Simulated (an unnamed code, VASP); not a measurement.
# Cross-check of BaLiF3 between VASP and the unnamed code, part 2 of 2

One calculation is typed for both programs; each brings its own data sets. How far apart do they land? The cell is taken from a series of runs on this material, whose earlier steps may have relaxed, scaled, displaced or heated it; both programs get it as it stands.

VASP 6.6.1 and the unnamed code.

So far: The starting structure; VASP: relaxation of cell and atoms, PBE with D3(BJ).

## 3. The unnamed code: relaxation of cell and atoms, PBE with D3(BJ)

Level of this step: the unnamed code beside VASP: Kohn-Sham DFT, plane waves, PBE with D3(BJ) (unnamed code).

The unnamed code runs on its default PAW (the set named soft_2) files.

The same cell, functional, mesh and smearing now go to the unnamed code, which takes its cutoff from its data sets.

Contents of input.yaml:

```yaml
crystal:
  lattice:
    - [3.98858164, 0.0, 0.0]
    - [0.0, 3.98858164, 0.0]
    - [0.0, 0.0, 3.98858164]
  atoms:
    - { symbol: Ba, position: [0.0, 0.0, 0.0] }
    - { symbol: Li, position: [0.5, 0.5, 0.5] }
    - { symbol: F, position: [0.0, 0.5, 0.5] }
    - { symbol: F, position: [0.5, 0.5, 0.0] }
    - { symbol: F, position: [0.5, 0.0, 0.5] }
kpoints:
  mp_grid: { grid: [6, 6, 6] }
hamiltonian:
  xc: pbe
  dispersion: d3bj
scf:
  occupations: { method: gaussian, width: 0.02 }
output:
  forces: true
  stress: true
  eigenvalues: true
  write_density: true
  write_potential: true
  elf: true
  volumetric_format: npy
relax:
  adjacent_minimum: "off"
  f_tol: 0.005
  max_steps: 60
  cell: { stress_tol: 0.03 }
```

Command:

```
dft run input.yaml --threads 4 --pin off --max-ram 16384MiB --backend cpu --events-out ev --progress --plain --runs-dir out
```

Numbers of over 12 decimals in the logs are rounded to 6 here.

The program printed:

```text
Engine: dft, x86_64-unknown-linux-gnu
Pseudopotentials: kind: paw
Pseudopotential: Ba, paw, valence charge 10, recommended cutoff 420 eV (normal), Ba.paw
Pseudopotential: Li, paw, valence charge 3, recommended cutoff 420 eV (normal), Li.paw
Pseudopotential: F, paw, valence charge 7, recommended cutoff 420 eV (normal), F.paw
Functional definition: PBE
  parameter kappa = 0.804
  parameter beta = 0.066725
  exchange = pbe_x(kappa = kappa, mu = beta*pi^2/3)
  correlation = pbe_c(beta = beta)
Crystal: 5 atoms, lattice volume = 63.453 Å³
Basis set: ecut = 420 eV, 1237 PW (Γ), exchange–correlation on 54×54×54 points (8 copies of the dense FFT grid, shifted against one another)
Bands: 22, of which v1, the nominal top of the filled ones, is band 17 counted from 1 (16 counted from 0)
Symmetry: 48 space group operations
Space group: Pm-3m (ITA 221), of the structure as read, at distance tolerance 4.0e-5 Å
k-points: 20 of 216
Non-local potential: Ba, projectors of the file, l = 0: 3, l = 1: 2, l = 2: 2, l = 3: 2
Non-local potential: Li, projectors of the file, l = 0: 3, l = 1: 2, l = 2: 1
Non-local potential: F, projectors of the file, l = 0: 2, l = 1: 2, l = 2: 1
PAW form: soft (Blöchl's): semilocal exchange-correlation on the pseudo side does not see the compensation charge
PAW one-centre angular grid: Ba, 194 points (default); XC on 64 Gauss nodes
PAW one-centre angular grid: Li, 110 points (default); XC on 64 Gauss nodes
PAW one-centre angular grid: F, 110 points (default); XC on 64 Gauss nodes
Initial density: superposition of atomic densities (neutral atoms: chi_scale 0, normalization atom), corrected by the library's trained network
Initial wavefunctions: pseudopotential atomic-orbital guess
Functional: x = pbe(κ = 0.804, μ = 0.219515), c = pbe(β = 0.066725)
SCF iter   1: F=—  HF=-8589.285295 eV  |F-HF|=—  |Δ(HF+E_count)|=         —  Δρ=1.03e-3  dr2=5.40e-4  ethr=1.77e-3  ⟨swp⟩=10.2  Hψ=2912  notcnv=0
preconditioner: auto → Resta (q_TF=auto, 2.459 Å⁻¹)  ε∞=3.4  [insulator: Δε(μ)=6.736 eV  Ē_g=16.900 eV  σ=0.020 eV  W_gap=1.00  n_scr=18 (ndim 8)  ℏωp=26.4 eV  f_vac=0.000  D(μ)=0.00/eV (n_scr^D=0)  ε∞_Penn≈3.4]
SCF iter   2: F=—  HF=-8589.285581 eV  |F-HF|=—  |Δ(HF+E_count)|=   2.86e-4  Δρ=9.42e-4  dr2=3.24e-4  ethr=1.59e-6  ⟨swp⟩=2.1  Hψ=997  notcnv=0  defer=19
SCF iter   3: F=—  HF=-8589.285568 eV  |F-HF|=—  |Δ(HF+E_count)|=   1.26e-5  Δρ=3.52e-4  dr2=4.51e-5  ethr=9.54e-7  ⟨swp⟩=2.1  Hψ=604  notcnv=0  defer=19
SCF iter   4: F=—  HF=-8589.286416 eV  |F-HF|=—  |Δ(HF+E_count)|=   8.48e-4  Δρ=1.44e-4  dr2=9.10e-6  ethr=1.33e-7  ⟨swp⟩=2.0  Hψ=760  notcnv=0  defer=19
SCF iter   5: F=—  HF=-8589.286417 eV  |F-HF|=—  |Δ(HF+E_count)|=   1.34e-6  Δρ=3.69e-5  dr2=7.34e-7  ethr=2.68e-8  ⟨swp⟩=2.6  Hψ=765  notcnv=0  defer=19
SCF iter   6: F=-8589.286417 eV  HF=-8589.286417 eV  |F-HF|=7.16e-8  |Δ(HF+E_count)|=   5.52e-8  Δρ=1.20e-5  dr2=8.34e-8  ethr=2.94e-10  ⟨swp⟩=10.3  Hψ=3382  notcnv=0
SCF 1 converged in 6 iterations: F = -8589.286417 eV  dr2 = 8.34e-8
  greatest PAW one-centre occupation: 1.000 electrons in one spin orbital (limit 2), on the Li atom at site 1 (counted from 0), in its partial waves of l = 0
relax step   1: F+E_penalty+E_count = -8589.28641699 eV  Δ(F+E_penalty+E_count) = +0.000e0 eV  max|allowed force component| = 2.419e-29 eV/Å  Δτ_max = 0.0000 Å  P = +0.472 GPa  Ω = 63.453 Å³  (6 SCF iters, dr2 threshold 1.00e-7 eV, accepted)
[...]
relax step   2: F+E_penalty+E_count = -8589.28571873 eV  Δ(F+E_penalty+E_count) = +6.983e-4 eV  max|allowed force component| = 2.314e-30 eV/Å  Δτ_max = 0.0000 Å  P = +0.006 GPa  Ω = 63.817 Å³  energy of the carried Pulay correction = -1.239e-3 eV  (4 SCF iters, dr2 threshold 5.00e-7 eV, accepted)
[...]
relax step   3: F+E_penalty+E_count = -8589.28719816 eV  Δ(F+E_penalty+E_count) = -1.479e-3 eV  max|allowed force component| = 5.667e-30 eV/Å  Δτ_max = 0.0000 Å  P = +0.050 GPa  Ω = 63.817 Å³  stress off target by 5.01e-2 GPa  SCF on the basis re-selected at this cell (its energy is not comparable with the rows above)  (6 SCF iters)
[...]
relax step   4: F+E_penalty+E_count = -8589.28707224 eV  Δ(F+E_penalty+E_count) = +1.259e-4 eV  max|allowed force component| = 5.627e-30 eV/Å  Δτ_max = 0.0000 Å  P = +0.003 GPa  Ω = 63.856 Å³  energy of the carried Pulay correction = -1.324e-4 eV  (4 SCF iters, dr2 threshold 6.27e-9 eV, accepted)
[...]
relax step   5: F+E_penalty+E_count = -8589.28707224 eV  Δ(F+E_penalty+E_count) = -6.185e-10 eV  max|allowed force component| = 1.115e-29 eV/Å  Δτ_max = 0.0000 Å  P = +0.005 GPa  Ω = 63.856 Å³  stress off target by 4.58e-3 GPa  SCF on the basis re-selected at this cell (its energy is not comparable with the rows above)  (6 SCF iters)
basis re-selected at this cell: Δ(F+E_penalty+E_count) = -6.185e-10 eV, ΔP = +0.002 GPa vs the last step (what re-selecting the basis moved, of the pressure what is left beyond the Pulay correction that the steps carried, after the strain that the cell walked since its last selection, with what the two solves' SCF thresholds leave and, on support functions, any second-order correction that the steps lacked; it is no  [...]
SCF converged after 6 iterations
Free energy (F): -8589.287072 eV
Harris-Foulkes:  -8589.287072 eV  (|F-HF|=2.73e-11)
Internal energy: -8589.287072 eV  (E = F + TS)
E sigma→0 (E₀):  -8589.287072 eV
Fermi energy:    8.210607 eV
--- Per-component energies (eV) ---
  E_band       = -149.910284
  E_kinetic    = 814.863994
  E_local      = -1920.564648  (includes V_loc(G=0)·N_el)
  E_nonlocal   = 243.891195
  E_hartree    = 710.044947
  E_xc         = -422.244448
  E_vxc        = -461.510202  (∫ρ·V_xc dr)
  E_paw        = -5848.415871  (= ΣΔE_a)
  E_vpaw       = -246.686701  (= ΣTr[D̂ρ^β])
  E_aug_tail   = 0.006262  (compensation charges beyond the density's cutoff)
  E_ewald      = -2166.019965
  E_disp       = -0.848539  (pairwise vdW)
  E_smearing   = -0.000000  (= −TS)
  E_closure    = 0.000000  (closes the sum)
  Σ components = -8589.287072   (vs F -8589.287072, Δ=0.00e0)
--- Forces (eV/Å), atoms counted from 1 ---
  atom   1  Ba     0.00000000     0.00000000    -0.00000000
  atom   2  Li     0.00000000     0.00000000     0.00000000
  atom   3  F      0.00000000    -0.00000000     0.00000000
  atom   4  F     -0.00000000     0.00000000     0.00000000
  atom   5  F     -0.00000000    -0.00000000     0.00000000
  max |Σ_I F_I| component: 1.26e-29 eV/Å
--- Stress (GPa, compression-positive) ---
        0.004581      -0.000000      -0.000000
       -0.000000       0.004581       0.000000
       -0.000000       0.000000       0.004581
  P = ⅓ Tr σ = 0.0046 GPa (0.046 kbar)
--- Band table (eV; the first three rows and the last of 20) ---
  k-point 0: bands = [... 13 lower, 4.0267, 4.8513, 4.8513, 4.8513, 11.5699, 11.5699, 13.0295, 14.7661, ... 1 higher]
  k-point 1: bands = [... 13 lower, 3.9763, 4.6153, 4.7704, 4.7704, 11.8961, 12.0379, 13.6075, 14.8532, ... 1 higher]
  k-point 2: bands = [... 13 lower, 3.9898, 4.1330, 4.5666, 4.5666, 12.5904, 12.9785, 15.0516, 15.2421, ... 1 higher]
  k-point 19: bands = [... 13 lower, 4.6605, 4.7057, 4.7057, 4.7057, 12.9439, 12.9439, 12.9439, 16.7690, ... 1 higher]
--- Relaxed structure (3 steps of the walk, 3 accepted, 2 SCFs on fresh bases) ---
  F+E_penalty+E_count = -8589.28707224 eV   max|allowed force component| = 1.115e-29 eV/Å   (the final SCF, on the basis selected at the relaxed cell)
  cell:  # Å, volume = 63.8562 Å³
    - [3.997002, 0, 0]
    - [0, 3.997002, 0.0]
    - [0, 0.0, 3.997002]
  atoms:
    - { symbol: Ba, position: [0, 0, 0] }
    - { symbol: Li, position: [0.5, 0.5, 0.5] }
    - { symbol: F, position: [0, 0.5, 0.5] }
    - { symbol: F, position: [0.5, 0.5, 0] }
    - { symbol: F, position: [0.5, 0, 0.5] }
```

Elapsed: 2.2 s, on 4 threads of Intel Xeon 6975P-C (Granite Rapids), shared host; peak memory 0.4 GiB.

In the SCF lines HF is the Harris–Foulkes energy and dr2 the Hartree energy of the density residual, in eV; the loop may stop once dr2 is under the threshold and the program's other checks hold. Hψ counts applications of the Hamiltonian.

## 4. Differences

Known differences besides the potentials themselves: the cutoff is 420 eV in the unnamed code and 600 eV in VASP; the unnamed code adds a Pulay correction to the stress that steers its cell, VASP none. Total energies have different zeros and are not compared.

Compared:

```csv
quantity,unnamed code,VASP,difference
volume (Å³),63.86,64.36,-0.79 %
"edge a after relaxation, in the typed setting (Å)",3.997,4.008,-0.26 %
```

## 5. Results

```
difference in volume (relaxation of cell and atoms, PBE with D3(BJ)) : -0.79 %
```

The difference in volume is -0.79 % (relaxation of cell and atoms, PBE with D3(BJ)), within the 1.2 % picked in this series as the mark of a large difference, as far as the stopping tolerances let one tell. Such differences can come from data sets, numerical settings and the points named under the comparisons, not from the functional's error against experiment.

[Lines on the potential files, build, host, timing and source positions are cut from VASP's logs without a mark.]

[Logs are printed without paths, hosts, clocks, repeated set-up lines and the standing remarks that a program may print on its own settings, such as how far it seeks lower states.]

[Hosts, paths, dates, database ids (printed as entryN), source tags and the programs' standing remarks are cut or masked in the printed files.]

[VASP runs that did not converge can be left out without a line of their own.]
